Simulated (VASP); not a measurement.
# MgZn3 (P-6m2) in VASP: a series of runs

The runs below take MgZn3 through single point, with r2SCAN.

All numbers are computed with VASP 6.6.1; they aren't measurements. Logs are shortened: lines on timing, memory, paths and dates and some standing lists are left out, and cuts for length are marked.

### Step 1. The cell of the first run

The structure is hexagonal, space group P-6m2 (No. 187). The conventional cell has a = 3.005 Å, b = 3.005 Å, c = 8.699 Å, α = 90.00°, β = 90.00°, γ = 120.00°. Within 3.8 Å of Mg (site symmetry -6m2) lie 6 Zn at 2.89 Å and 6 Mg at 3.00 Å. Zn (site symmetry -6m2) has 12 Zn at 2.68 to 3.00 Å within 3.5 Å. Zn (site symmetry 3m) has 9 Zn at 2.68 to 3.00 Å and 3 Mg at 2.89 Å within 3.5 Å.

### Step 2. Single point, r2SCAN (17.00 Å³/atom)

Input file POSCAR:

```
MgZn3
1.0
    3.0046171360      0.0000000000      0.0000000000
   -1.5023085680      2.6020747685      0.0000000000
    0.0000000000      0.0000000000      8.6990093362
Mg Zn
1 3
Direct
    0.6666666667      0.3333333333      0.5000000000
    0.6666666667      0.3333333333      0.0000000000
    0.0000000000      0.0000000000      0.7658924588
    0.0000000000      0.0000000000      0.2341075412
```

Input file INCAR.step1:

```
  PREC = Accurate
  ENCUT = 520
  ISMEAR = 0
  SIGMA = 0.1
  LREAL = False
  LASPH = True
  NELM = 100
  NBANDS = 27
  GGA = PE
  ALGO = Normal
  EDIFF = 1E-4
  LWAVE = True
  LCHARG = False
```

Input file INCAR.step2:

```
  PREC = Accurate
  ENCUT = 520
  EDIFF = 1E-6
  ISMEAR = 0
  SIGMA = 0.1
  LREAL = False
  LASPH = True
  NELM = 100
  ALGO = Normal
  ISIF = 2
  LWAVE = False
  LCHARG = False
  METAGGA = R2SCAN
  LMIXTAU = True
  NBANDS = 27
  ISTART = 1
```

Input file KPOINTS:

```
Automatic mesh
0
Gamma
  18 18 6
```

Potentials or basis: VASP PAW PBE potentials, release 64 (Mg, Zn).

The run is started by

```bash
$ cat potpaw_PBE.64/Mg/POTCAR potpaw_PBE.64/Zn/POTCAR > POTCAR
$ cp INCAR.step1 INCAR
$ mpirun -np 1 vasp_std > vasp.out
$ cp INCAR.step2 INCAR
$ mpirun -np 1 vasp_std > vasp.out
```

OUTCAR:

```text
PREC = Accurate
   ENCUT = 520
   EDIFF = 1E-6
   ISMEAR = 0
   LREAL = False
   LASPH = True
   NELM = 100
   ISIF = 2
   METAGGA = R2SCAN
   ISTART = 1

 ion  position               nearest neighbor table
   1  0.667  0.333  0.500-   3 2.89   4 2.89   3 2.89   4 2.89   3 2.89   4 2.89
   2  0.667  0.333  0.000-   3 2.68   4 2.68   3 2.68   4 2.68   3 2.68   4 2.68
   3  0.000  0.000  0.766-   2 2.68   2 2.68   2 2.68   1 2.89   1 2.89   1 2.89
   4  0.000  0.000  0.234-   2 2.68   2 2.68   2 2.68   1 2.89   1 2.89   1 2.89

  LATTYP: Found a hexagonal cell.
 ALAT       =     3.0046171360
 C/A-ratio  =     2.8952139133

  Lattice vectors:

 A1 = (   3.0046171360,   0.0000000000,   0.0000000000)
 A2 = (  -1.5023085680,   2.6020747685,   0.0000000000)
 A3 = (   0.0000000000,   0.0000000000,   8.6990093362)

Analysis of symmetry for initial positions (statically):
=====================================================================
 Subroutine PRICEL returns:
 Original cell was already a primitive cell.

 Routine SETGRP: Setting up the symmetry group for a
 hexagonal supercell.

 Subroutine GETGRP returns: Found 12 space group operations
 (whereof 12 operations were pure point group operations)
 out of a pool of 24 trial point group operations.

The static configuration has the point symmetry D_3h.

Analysis of symmetry for dynamics (positions and initial velocities):
=====================================================================
 Subroutine PRICEL returns:
 Original cell was already a primitive cell.

 Routine SETGRP: Setting up the symmetry group for a
 hexagonal supercell.

 Subroutine GETGRP returns: Found 12 space group operations
 (whereof 12 operations were pure point group operations)
 out of a pool of 24 trial point group operations.

The dynamic configuration has the point symmetry D_3h.

 Subroutine INISYM returns: Found 12 space group operations
 (whereof 12 operations are pure point group operations),
 and found     1 'primitive' translations

----------------------------------------------------------------------------------------

                                     Primitive cell

  volume of cell :      68.0109
[... 88 lines left out ...]
   LNONCOLLINEAR =      F non collinear calculations
   LSORBIT =      F    spin-orbit coupling
   LASPH  =      T    aspherical Exc in radial PAW
   ENCUT  =  520.0 eV  38.22 Ry    6.18 a.u.   5.59  5.59 16.17*2*pi/ulx,y,z
   NELM   =    100;   NELMIN=  2; NELMDL=  0     # of ELM steps
   EDIFF  = 0.1E-05   stopping-criterion for ELM
   LREAL  =      F    real-space projection
   EDIFFG = 0.1E-04   stopping-criterion for IOM
   NSW    =      0    number of steps for IOM
   IBRION =     -1    ionic relax: 0-MD 1-quasi-New 2-CG
   NFREE  =      0    steps in history (QN), initial steepest desc. (CG)
   ISIF   =      2    stress and relaxation
   ISYM   =      2    0-nonsym 1-usesym 2-fastsym
   POTIM  = 0.5000    time-step for ionic-motion
   TEBEG  =    0.0;   TEEND  =   0.0 temperature during run
   PSTRESS=    0.0 pullay stress
   NELECT =      38.0000    total number of electrons
   NUPDOWN=      -1.0000    fix difference up-down
   EMIN   =  10.00;   EMAX   =-10.00  energy-range for DOS
   EFERMI =   0.00;   METHOD = LEGACY
   ISMEAR =     0;   SIGMA  =   0.10  broadening in eV -4-tet -1-fermi 0-gaus
   EFERMI_NEDOS =   21; number of points for ismear=-14 and -15
   IALGO  =     38    algorithm
   IMIX   =      4    mixing-type and parameters
     AMIX     =   0.40;   BMIX     =  1.00
     AMIX_MAG =   1.60;   BMIX_MAG =  1.00
  volume/ion in A,a.u.               =      17.00       114.74
  Fermi-wavevector in a.u.,A,eV,Ry     =   1.348372  2.548054 24.736856  1.818108
  Thomas-Fermi vector in A             =   2.476046
   LORBIT       =      0    0 simple, 1 ext, 2 COOP (PROOUT), +10 PAW based schemes
   METAGGA = R2SCAN    functional components
   LHFCALC =     F    Hartree Fock is set to
   AEXX    =    0.0000 exact exchange contribution
   IVDW    =     0    specifies the selected vdW correction
   LEPSILON=     F    determine dielectric tensor
   LRPA    =     F    only Hartree local field effects (RPA)
 non-spin polarized calculation
 Gauss-broadening in eV      SIGMA  =   0.10
  energy-cutoff  :      520.00
  volume of cell :       68.01
 maximum number of plane-waves:      1869
 NGX is ok and might be reduce to    24
   NGX = 11   NGY = 11   NGZ = 33

 number of electron      38.0000006 magnetization

 Free energy of the ion-electron system (eV)
  ---------------------------------------------------
  ext. energy  EPLUGINS =         0.00000000
  ---------------------------------------------------
  free energy    TOTEN  =       -30.68707951 eV

  energy without entropy =      -30.68208153  energy(sigma->0) =      -30.68458052

 E-fermi :   2.8135     XC(G=0): -11.5085

 val. band max:        2.8096027340   @ k =   0.2222   0.2222   0.3333
 cond. band min:       2.8154770364   @ k =   0.2778   0.1667   0.3333
 fundamental gap:      0.0058743024
 Fermi energy:         2.8135015363

 k-point     1 :       0.0000    0.0000    0.0000
  band No.  band energies     occupation
      1      -7.1736      2.00000
      2      -5.5776      2.00000
      3      -5.4880      2.00000
      4      -5.1205      2.00000
      5      -5.1204      2.00000
      6      -5.1086      2.00000
[... 709 lines left out ...]
     26       9.4050      0.00000
     27       9.7173      0.00000

 [... further k-points ...]

------------------------ aborting loop because EDIFF is reached ----------------------------------------

  FORCE on cell =-STRESS in cart. coord.  units (eV):
  Direction    XX          YY          ZZ          XY          YZ          ZX
  --------------------------------------------------------------------------------------
  -------------------------------------------------------------------------------------
  Total       -1.3170024     -1.3170024     -1.2952871      0.0000000     -0.0000000      0.0000000
  in kB      -31.0254742    -31.0254742    -30.5139129      0.0000000     -0.0000000      0.0000000
  external PRESSURE =     -30.8549537 kB  Pullay stress =       0.0000000 kB

 VOLUME and BASIS-vectors are now :
 -----------------------------------------------------------------------------
  energy-cutoff  :      520.00
  volume of cell :       68.01
      direct lattice vectors                 reciprocal lattice vectors
     3.004617136  0.000000000  0.000000000     0.332821107  0.192154355  0.000000000
    -1.502308568  2.602074769  0.000000000     0.000000000  0.384308711  0.000000000
     0.000000000  0.000000000  8.699009336     0.000000000  0.000000000  0.114955619

 POSITION                                       TOTAL-FORCE (eV/Angst)
 -----------------------------------------------------------------------------------
      1.50231      0.86736      4.34950         0.000000      0.000000      0.000000
      1.50231      0.86736      0.00000        -0.000000     -0.000000      0.000000
      0.00000      0.00000      6.66251        -0.000000      0.000000     -0.018112
      0.00000      0.00000      2.03650        -0.000000     -0.000000      0.018112
 -----------------------------------------------------------------------------------
    total drift:                                0.000002     -0.000001      0.000000

  FREE ENERGIE OF THE ION-ELECTRON SYSTEM (eV)
  ---------------------------------------------------
  free  energy   TOTEN  =       -30.6870795149 eV

  energy  without entropy=      -30.6820815283  energy(sigma->0) =      -30.68458052
```

OUTCAR.step1:

```text
PREC = Accurate
   ENCUT = 520
   ISMEAR = 0
   LREAL = False
   LASPH = True
[... 949 lines left out ...]
      1.50231      0.86736      4.34950         0.000000     -0.000000      0.000000
      1.50231      0.86736      0.00000         0.000000     -0.000000      0.000000
      0.00000      0.00000      6.66251        -0.000000      0.000000     -0.130102
      0.00000      0.00000      2.03650        -0.000000      0.000000      0.130102
 -----------------------------------------------------------------------------------
    total drift:                                0.000000     -0.000000      0.000000

  FREE ENERGIE OF THE ION-ELECTRON SYSTEM (eV)
  ---------------------------------------------------
  free  energy   TOTEN  =        -4.7792116217 eV

  energy  without entropy=       -4.7740796725  energy(sigma->0) =       -4.77664565
```

Wall time 7.3 min (1 thread of Intel Xeon 6975P-C (Granite Rapids), shared host); peak memory 0.37 GiB.

What came out:

| Property | Result |
| --- | --- |
| Free energy | -30.6871 eV |
| Pressure | -3.1 GPa |
| Largest force | 0.018 eV/Å |
| Band gap on the k mesh | zero (bands 19 and 20 overlap by 2.66 eV) |

Forces on the atoms (eV/Å):
```
Mg   0.000  0.000  0.000
Zn   0.000  0.000  0.000
Zn   0.000  0.000 -0.018
Zn   0.000  0.000  0.018
```

Levels at points of the mesh, in eV from the Fermi level:
| k point | band 15 | band 16 | band 17 | band 18 | band 19 | band 20 | band 21 | band 22 | band 23 | band 24 |
| --- | --- | --- | --- | --- | --- | --- | --- | --- | --- | --- |
| (0.00, 0.00, 0.00) | -7.38 | -7.27 | -7.27 | -6.95 | -1.75 | 0.20 | 9.28 | 10.19 | 12.10 | 12.10 |
| (0.50, 0.00, 0.00) | -7.22 | -3.56 | -3.47 | -2.04 | -1.83 | -1.09 | 0.15 | 3.81 | 5.00 | 5.90 |
| (0.00, 0.00, 0.50) | -7.38 | -7.27 | -7.27 | -4.70 | -4.54 | 3.44 | 4.78 | 12.48 | 12.48 | 12.72 |
| (0.50, 0.00, 0.50) | -7.22 | -3.40 | -3.19 | -2.69 | -2.59 | 0.58 | 1.46 | 1.97 | 2.10 | 6.98 |

Caveat: the cell stands under tension; the PAW data sets were made with another functional, which shifts forces and pressure a little.

### Step 3. Single point, r2SCAN (15.08 Å³/atom)

This run uses another cell than the first one, of 15.08 Å³/atom.

Input file POSCAR:

```
MgZn3
1.0
    2.8628617115      0.0000000000      0.0000000000
   -1.4314308557      2.4793109697      0.0000000000
    0.0000000000      0.0000000000      8.4970725113
Mg Zn
1 3
Direct
    0.6666666667      0.3333333333      0.5000000000
    0.6666666667      0.3333333333      0.0000000000
    0.0000000000      0.0000000000      0.7621783995
    0.0000000000      0.0000000000      0.2378216005
```

Input file INCAR.step1:

```
ALGO     = Normal         # electronic algorithm
EDIFF    = 1E-4           # SCF threshold, eV
ENCUT    = 520            # plane-wave cutoff, eV
GGA      = PE             # functional
ISMEAR   = 0              # smearing method
LASPH    = True           # aspherical terms in the spheres
LCHARG   = False          # write CHGCAR
LREAL    = False          # projectors in reciprocal space
LWAVE    = True           # write WAVECAR
NBANDS   = 27             # bands
NELM     = 80             # most SCF steps
PREC     = Accurate       # precision mode
SIGMA    = 0.1            # smearing width, eV
```

Input file INCAR.step2:

```
ALGO     = Normal         # electronic algorithm
EDIFF    = 1E-7           # SCF threshold, eV
ENCUT    = 520            # plane-wave cutoff, eV
ISIF     = 2              # what is computed and relaxed
ISMEAR   = 0              # smearing method
ISTART   = 1            
LASPH    = True           # aspherical terms in the spheres
LCHARG   = False          # write CHGCAR
LMIXTAU  = True         
LREAL    = False          # projectors in reciprocal space
LWAVE    = False          # write WAVECAR
METAGGA  = R2SCAN         # meta-GGA
NBANDS   = 27             # bands
NELM     = 80             # most SCF steps
PREC     = Accurate       # precision mode
SIGMA    = 0.1            # smearing width, eV
```

Input file KPOINTS:

```
k-points
0
Gamma
  18 18 6
```

Potentials or basis: VASP PAW PBE potentials, release 64 (Mg, Zn).

The run is started by

```bash
$ cat potpaw_PBE.64/Mg/POTCAR potpaw_PBE.64/Zn/POTCAR > POTCAR
$ cp INCAR.step1 INCAR
$ mpirun -np 1 vasp_std > vasp.out
$ cp INCAR.step2 INCAR
$ mpirun -np 1 vasp_std > vasp.out
```

Wall time 6.4 min (1 thread of Intel Xeon 6975P-C (Granite Rapids), shared host); peak memory 0.34 GiB.

Results (log left out):

```
Free energy            : -30.6782 eV
Pressure               : 4.9 GPa
Largest force          : 0.038 eV/Å
Band gap on the k mesh : zero (bands 19 and 20 overlap by 2.85 eV)
```

Forces on the atoms (eV/Å):
```
Mg   0.000  0.000  0.000
Zn   0.000  0.000  0.000
Zn   0.000  0.000 -0.038
Zn   0.000  0.000  0.038
```

Levels at points of the mesh, in eV from the Fermi level:
```tsv
k point	band 15	band 16	band 17	band 18	band 19	band 20	band 21	band 22	band 23	band 24
(0.00, 0.00, 0.00)	-7.64	-7.58	-7.51	-7.51	-2.37	0.01	9.22	10.37	13.52	13.52
(0.50, 0.00, 0.00)	-7.44	-3.89	-3.53	-2.41	-2.11	-1.04	0.26	3.87	5.08	6.10
(0.00, 0.00, 0.50)	-7.64	-7.51	-7.51	-5.32	-5.15	3.28	4.64	13.94	13.94	14.11
(0.50, 0.00, 0.50)	-7.44	-3.64	-3.33	-3.03	-2.76	0.51	1.60	1.97	2.22	7.82
```

Caveat: the cell stands under pressure; the PAW data sets were made with another functional, which shifts forces and pressure a little.

### Step 4. Single point, r2SCAN (15.56 Å³/atom)

This run uses another cell than the first one, of 15.56 Å³/atom.

Input file POSCAR:

```
MgZn3
1.0
    2.8978103357      0.0000000000      0.0000000000
   -1.4489051678      2.5095773661      0.0000000000
    0.0000000000      0.0000000000      8.5580344691
Mg Zn
1 3
Direct
    0.6666666667      0.3333333333      0.5000000000
    0.6666666667      0.3333333333      0.0000000000
    0.0000000000      0.0000000000      0.7630208298
    0.0000000000      0.0000000000      0.2369791702
```

Input file INCAR.step1:

```
PREC = Accurate ; ENCUT = 520
ISMEAR = 0 ; SIGMA = 0.1
LREAL = False ; LASPH = True
NELM = 80 ; NBANDS = 27
GGA = PE ; ALGO = Normal
EDIFF = 1E-4 ; LWAVE = True
LCHARG = False
```

Input file INCAR.step2:

```
PREC = Accurate ; ENCUT = 520
EDIFF = 1E-6 ; ISMEAR = 0
SIGMA = 0.1 ; LREAL = False
LASPH = True ; NELM = 80
ALGO = Normal ; ISIF = 2
LWAVE = False ; LCHARG = False
METAGGA = R2SCAN ; LMIXTAU = True
NBANDS = 27 ; ISTART = 1
```

Input file KPOINTS:

```
regular mesh
0
Gamma
  18 18 6
```

The run is started by

```bash
$ cat potpaw_PBE.64/Mg/POTCAR potpaw_PBE.64/Zn/POTCAR > POTCAR
$ cp INCAR.step1 INCAR
$ mpirun -np 1 vasp_std > vasp.out
$ cp INCAR.step2 INCAR
$ mpirun -np 1 vasp_std > vasp.out
```

It took 7.2 min on 1 thread of Intel Xeon 6975P-C (Granite Rapids), shared host; peak memory 0.35 GiB.

It converged, with:

```yaml
Free_energy: -30.7189 eV
Pressure: 2.2 GPa
Largest_force: 0.046 eV/Å
Band_gap_on_the_k_mesh: zero (bands 19 and 20 overlap by 2.83 eV)
```

Forces on the atoms (eV/Å):
```
Mg   0.000  0.000  0.000
Zn   0.000  0.000  0.000
Zn   0.000  0.000 -0.046
Zn   0.000  0.000  0.046
```

Levels at points of the mesh, in eV from the Fermi level:
| k point | band 16 | band 17 | band 18 | band 19 | band 20 | band 21 | band 22 | band 23 |
| --- | --- | --- | --- | --- | --- | --- | --- | --- |
| (0.00, 0.00, 0.00) | -7.44 | -7.44 | -7.41 | -2.20 | 0.05 | 9.21 | 10.30 | 13.18 |
| (0.50, 0.00, 0.00) | -3.78 | -3.51 | -2.30 | -2.02 | -1.05 | 0.24 | 3.86 | 5.05 |
| (0.00, 0.00, 0.50) | -7.44 | -7.44 | -5.16 | -4.98 | 3.31 | 4.65 | 13.65 | 13.65 |
| (0.50, 0.00, 0.50) | -3.53 | -3.30 | -2.90 | -2.73 | 0.54 | 1.57 | 1.97 | 2.19 |

Caveat: the PAW data sets were made with another functional, which shifts forces and pressure a little.

### Step 5. The runs side by side

| cell | gap on the mesh (eV) | pressure (GPa) | largest force (eV/Å) |
| --- | --- | --- | --- |
| a = 3.005, b = 3.005, c = 8.699 Å, angles 90.0, 90.0, 120.0°, 4 atoms, atomic positions A | none | -3.1 | 0.02 |
| a = 2.863, b = 2.863, c = 8.497 Å, angles 90.0, 90.0, 120.0°, 4 atoms, atomic positions B | none | 4.9 | 0.04 |
| a = 2.898, b = 2.898, c = 8.558 Å, angles 90.0, 90.0, 120.0°, 4 atoms, atomic positions C | none | 2.2 | 0.05 |

Alike in all rows: task single point; level r2SCAN; potentials or basis VASP PAW PBE potentials, release 64 (Mg, Zn); no spin polarisation; k mesh 18 × 18 × 6; cutoff (eV) 520; smearing gaussian 0.1 eV.

Caveats: the PAW data sets were made with another functional, which shifts forces and pressure a little; the cell stands under tension (at least some runs); the cell stands under pressure (at least some runs).

Absolute energies hang on the potentials; compare differences alone.
